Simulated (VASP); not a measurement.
# EuZn (Pm-3m) in VASP: a series of runs, part 2 of 2

VASP 6.6.1. Earlier steps stand in the parts before.

## Step 3: Single point, LDA, collinear spin

Input file INCAR:

```
PREC = Accurate
ENCUT = 520
EDIFF = 1E-7
ISMEAR = -1
SIGMA = 0.08
LREAL = F
LASPH = T
NELM = 150
ALGO = Normal
ISIF = 2
LWAVE = F
LCHARG = F
ISPIN = 2
MAGMOM = 0.41 -0.15
LORBIT = 11
NUPDOWN = 0.0
LMAXMIX = 6
GGA = CA
NBANDS = 26
```

Input file KPOINTS:

```
Automatic mesh
0
Gamma
  9 9 9
```

Input file POSCAR:

```
EuZn
1.0
    3.8080000000      0.0000000000      0.0000000000
    0.0000000000      3.8080000000      0.0000000000
    0.0000000000      0.0000000000      3.8080000000
Eu Zn
1 1
Direct
    0.0000000000      0.0000000000      0.0000000000
    0.5000000000      0.5000000000      0.5000000000
```

Potentials or basis: VASP PAW PBE potentials, release 64 (Eu, Zn).

Command:

```console
cat potpaw_PBE.64/Eu/POTCAR potpaw_PBE.64/Zn/POTCAR > POTCAR
mpirun -np 1 vasp_std > vasp.out
```

OUTCAR:

```text
PREC = Accurate
   ENCUT = 520
   EDIFF = 1E-7
   ISMEAR = -1
   LREAL = F
   LASPH = T
   NELM = 150
   ISIF = 2
   ISPIN = 2
   LORBIT = 11
   NUPDOWN = 0.0
   GGA = CA

 ion  position               nearest neighbor table
   1  0.000  0.000  0.000-   2 3.30   2 3.30   2 3.30   2 3.30   2 3.30   2 3.30   2 3.30   2 3.30

   2  0.500  0.500  0.500-   1 3.30   1 3.30   1 3.30   1 3.30   1 3.30   1 3.30   1 3.30   1 3.30

  LATTYP: Found a simple cubic cell.
 ALAT       =     3.8080000000

  Lattice vectors:

 A1 = (   3.8080000000,   0.0000000000,   0.0000000000)
 A2 = (   0.0000000000,   3.8080000000,   0.0000000000)
 A3 = (   0.0000000000,   0.0000000000,   3.8080000000)

Analysis of symmetry for initial positions (statically):
=====================================================================
 Subroutine PRICEL returns:
 Original cell was already a primitive cell.

 Routine SETGRP: Setting up the symmetry group for a
 simple cubic supercell.

 Subroutine GETGRP returns: Found 48 space group operations
 (whereof 48 operations were pure point group operations)
 out of a pool of 48 trial point group operations.

The static configuration has the point symmetry O_h .

Analysis of symmetry for dynamics (positions and initial velocities):
=====================================================================
 Subroutine PRICEL returns:
 Original cell was already a primitive cell.

 Routine SETGRP: Setting up the symmetry group for a
 simple cubic supercell.

 Subroutine GETGRP returns: Found 48 space group operations
 (whereof 48 operations were pure point group operations)
 out of a pool of 48 trial point group operations.

The dynamic configuration has the point symmetry O_h .

Analysis of structural, dynamic, and magnetic symmetry:
=====================================================================
 Subroutine PRICEL returns:
 Original cell was already a primitive cell.

 Routine SETGRP: Setting up the symmetry group for a
 simple cubic supercell.

 Subroutine GETGRP returns: Found 48 space group operations
 (whereof 48 operations were pure point group operations)
 out of a pool of 48 trial point group operations.

The overall configuration has the point symmetry O_h .

 Subroutine INISYM returns: Found 48 space group operations
 (whereof 48 operations are pure point group operations),
 and found     1 'primitive' translations

----------------------------------------------------------------------------------------

                                     Primitive cell

  volume of cell :      55.2193

  direct lattice vectors                    reciprocal lattice vectors
     3.808000000  0.000000000  0.000000000     0.262605042  0.000000000  0.000000000
     0.000000000  3.808000000  0.000000000     0.000000000  0.262605042  0.000000000
     0.000000000  0.000000000  3.808000000     0.000000000  0.000000000  0.262605042

  length of vectors
     3.808000000  3.808000000  3.808000000     0.262605042  0.262605042  0.262605042

  position of ions in fractional coordinates (direct lattice)
     0.000000000  0.000000000  0.000000000
     0.500000000  0.500000000  0.500000000

[... 68 lines left out ...]
   ISTART =      0    job   : 0-new  1-cont  2-samecut
   ICHARG =      2    charge: 1-file 2-atom 10-const
   ISPIN  =      2    spin polarized calculation?
   LNONCOLLINEAR =      F non collinear calculations
   LSORBIT =      F    spin-orbit coupling
   LASPH  =      T    aspherical Exc in radial PAW
   ENCUT  =  520.0 eV  38.22 Ry    6.18 a.u.   7.08  7.08  7.08*2*pi/ulx,y,z
   NELM   =    150;   NELMIN=  2; NELMDL= -5     # of ELM steps
   EDIFF  = 0.1E-06   stopping-criterion for ELM
   LREAL  =      F    real-space projection
   EDIFFG = 0.1E-05   stopping-criterion for IOM
   NSW    =      0    number of steps for IOM
   IBRION =     -1    ionic relax: 0-MD 1-quasi-New 2-CG
   NFREE  =      0    steps in history (QN), initial steepest desc. (CG)
   ISIF   =      2    stress and relaxation
   ISYM   =      2    0-nonsym 1-usesym 2-fastsym
   POTIM  = 0.5000    time-step for ionic-motion
   TEBEG  =    0.0;   TEEND  =   0.0 temperature during run
   PSTRESS=    0.0 pullay stress
   NELECT =      29.0000    total number of electrons
   NUPDOWN=       0.0000    fix difference up-down
   EMIN   =  10.00;   EMAX   =-10.00  energy-range for DOS
   EFERMI =   0.00;   METHOD = LEGACY
   ISMEAR =    -1;   SIGMA  =   0.08  broadening in eV -4-tet -1-fermi 0-gaus
   EFERMI_NEDOS =   21; number of points for ismear=-14 and -15
   IALGO  =     38    algorithm
   IMIX   =      4    mixing-type and parameters
     AMIX     =   0.40;   BMIX     =  1.00
     AMIX_MAG =   1.60;   BMIX_MAG =  1.00
  volume/ion in A,a.u.               =      27.61       186.32
  Fermi-wavevector in a.u.,A,eV,Ry     =   1.320821  2.495989 23.736282  1.744568
  Thomas-Fermi vector in A             =   2.450619
   LORBIT       =     11    0 simple, 1 ext, 2 COOP (PROOUT), +10 PAW based schemes
   GGA     = CA    functional components
   LHFCALC =     F    Hartree Fock is set to
   AEXX    =    0.0000 exact exchange contribution
   IVDW    =     0    specifies the selected vdW correction
   LEPSILON=     F    determine dielectric tensor
   LRPA    =     F    only Hartree local field effects (RPA)
 spin polarized calculation
  energy-cutoff  :      520.00
  volume of cell :       55.22
 maximum number of plane-waves:      1503
   NGX = 15   NGY = 15   NGZ = 15

 number of electron      29.0000002 magnetization       0.0000005

 number of electron      29.0000002 magnetization      -0.0000012

 Free energy of the ion-electron system (eV)
  ---------------------------------------------------
  ext. energy  EPLUGINS =         0.00000000
  ---------------------------------------------------
  free energy    TOTEN  =        -8.04688743 eV

  energy without entropy =       -7.83667360  energy(sigma->0) =       -7.94178052

 E-fermi :   1.7141     XC(G=0): -10.1556

 val. band max:        2.2159327271   @ k =   0.4444   0.2222   0.2222
 cond. band min:       1.7468801600   @ k =   0.3333   0.3333   0.2222
 fundamental gap:     -0.4690525671
 Fermi energy:         2.2188092079

 spin component 1

 k-point     1 :       0.0000    0.0000    0.0000
  band No.  band energies     occupation
      1     -38.7649      1.00000
      2     -17.6837      1.00000
      3     -17.6837      1.00000
      4     -17.6837      1.00000
      5      -5.0572      1.00000
      6      -5.0572      1.00000
[... 685 lines left out ...]
     25       9.1089      0.00000
     26      10.2195      0.00000

 [... further k-points ...]

 spin component 2

 k-point     1 :       0.0000    0.0000    0.0000
  band No.  band energies     occupation
      1     -38.8635      1.00000
      2     -17.7371      1.00000
      3     -17.7371      1.00000
      4     -17.7371      1.00000
      5      -5.0335      1.00000
      6      -5.0335      1.00000
[... 685 lines left out ...]
     25       9.1623      0.00000
     26      10.2974      0.00000

 [... further k-points ...]

------------------------ aborting loop because EDIFF is reached ----------------------------------------

  FORCE on cell =-STRESS in cart. coord.  units (eV):
  Direction    XX          YY          ZZ          XY          YZ          ZX
  --------------------------------------------------------------------------------------
  -------------------------------------------------------------------------------------
  Total       -2.5765124     -2.5765124     -2.5765124     -0.0000000      0.0000000     -0.0000000
  in kB      -74.7570233    -74.7570233    -74.7570233     -0.0000000      0.0000000     -0.0000000
  external PRESSURE =     -74.7570233 kB  Pullay stress =       0.0000000 kB

 VOLUME and BASIS-vectors are now :
 -----------------------------------------------------------------------------
  energy-cutoff  :      520.00
  volume of cell :       55.22
      direct lattice vectors                 reciprocal lattice vectors
     3.808000000  0.000000000  0.000000000     0.262605042  0.000000000  0.000000000
     0.000000000  3.808000000  0.000000000     0.000000000  0.262605042  0.000000000
     0.000000000  0.000000000  3.808000000     0.000000000  0.000000000  0.262605042

 POSITION                                       TOTAL-FORCE (eV/Angst)
 -----------------------------------------------------------------------------------
      0.00000      0.00000      0.00000         0.000000      0.000000      0.000000
      1.90400      1.90400      1.90400         0.000000      0.000000      0.000000
 -----------------------------------------------------------------------------------
    total drift:                                0.000000      0.000000      0.000000

  FREE ENERGIE OF THE ION-ELECTRON SYSTEM (eV)
  ---------------------------------------------------
  free  energy   TOTEN  =        -8.0468874280 eV

  energy  without entropy=       -7.8366736041  energy(sigma->0) =       -7.94178052

 total charge

# of ion       s       p       d       f       tot
--------------------------------------------------
    1        2.057   5.610   0.382   6.445  14.495
    2        0.702   0.320   9.700   0.000  10.721
--------------------------------------------------
tot          2.759   5.930  10.082   6.445  25.216

 magnetization (x)

# of ion       s       p       d       f       tot
--------------------------------------------------
    1        0.004   0.012   0.050  -0.307  -0.241
    2        0.007   0.033   0.004   0.000   0.044
--------------------------------------------------
tot          0.011   0.044   0.055  -0.307  -0.197
```

stdout:

```text
POSCAR found type information on POSCAR EuZn
 POSCAR found :  2 types and       2 ions
 scaLAPACK will be used
 -----------------------------------------------------------------------------
|                                                                             |
|                                                                             |
|     You enforced a specific xc type in the INCAR file but a different       |
|     I HOPE YOU KNOW WHAT YOU ARE DOING!                                     |
|                                                                             |
 -----------------------------------------------------------------------------

 LDA part: xc-table for (Slater(with rela. corr.)+CA(PZ))
 , standard interpolation
 POSCAR, INCAR and KPOINTS ok, starting setup
 FFT: planning ... GRIDC
 FFT: planning ... GRID_SOFT
 FFT: planning ... GRID
 WAVECAR not read
 entering main loop
```

Run time: 3.2 min. Hardware: 1 thread of Intel Xeon Platinum 8375C at 2.90GHz (Ice Lake), shared host; peak memory 0.22 GiB.

Results:

* Free energy: -8.0469 eV
* Pressure: -7.5 GPa
* Net moment: 0.00 μB per cell
* Site moments: Eu -0.24; Zn +0.04 μB
* Valence electrons inside the program's atomic spheres: Eu 14.49; Zn 10.72

Caveat: the cell stands under tension; the PAW data sets were made with another functional, which shifts forces and pressure a little; spin-orbit coupling is left out, which moves the levels of the heavy elements; the total moment is fixed, so each spin has its own Fermi level; semilocal functionals describe open f shells poorly, which spoils levels, moments and volumes.
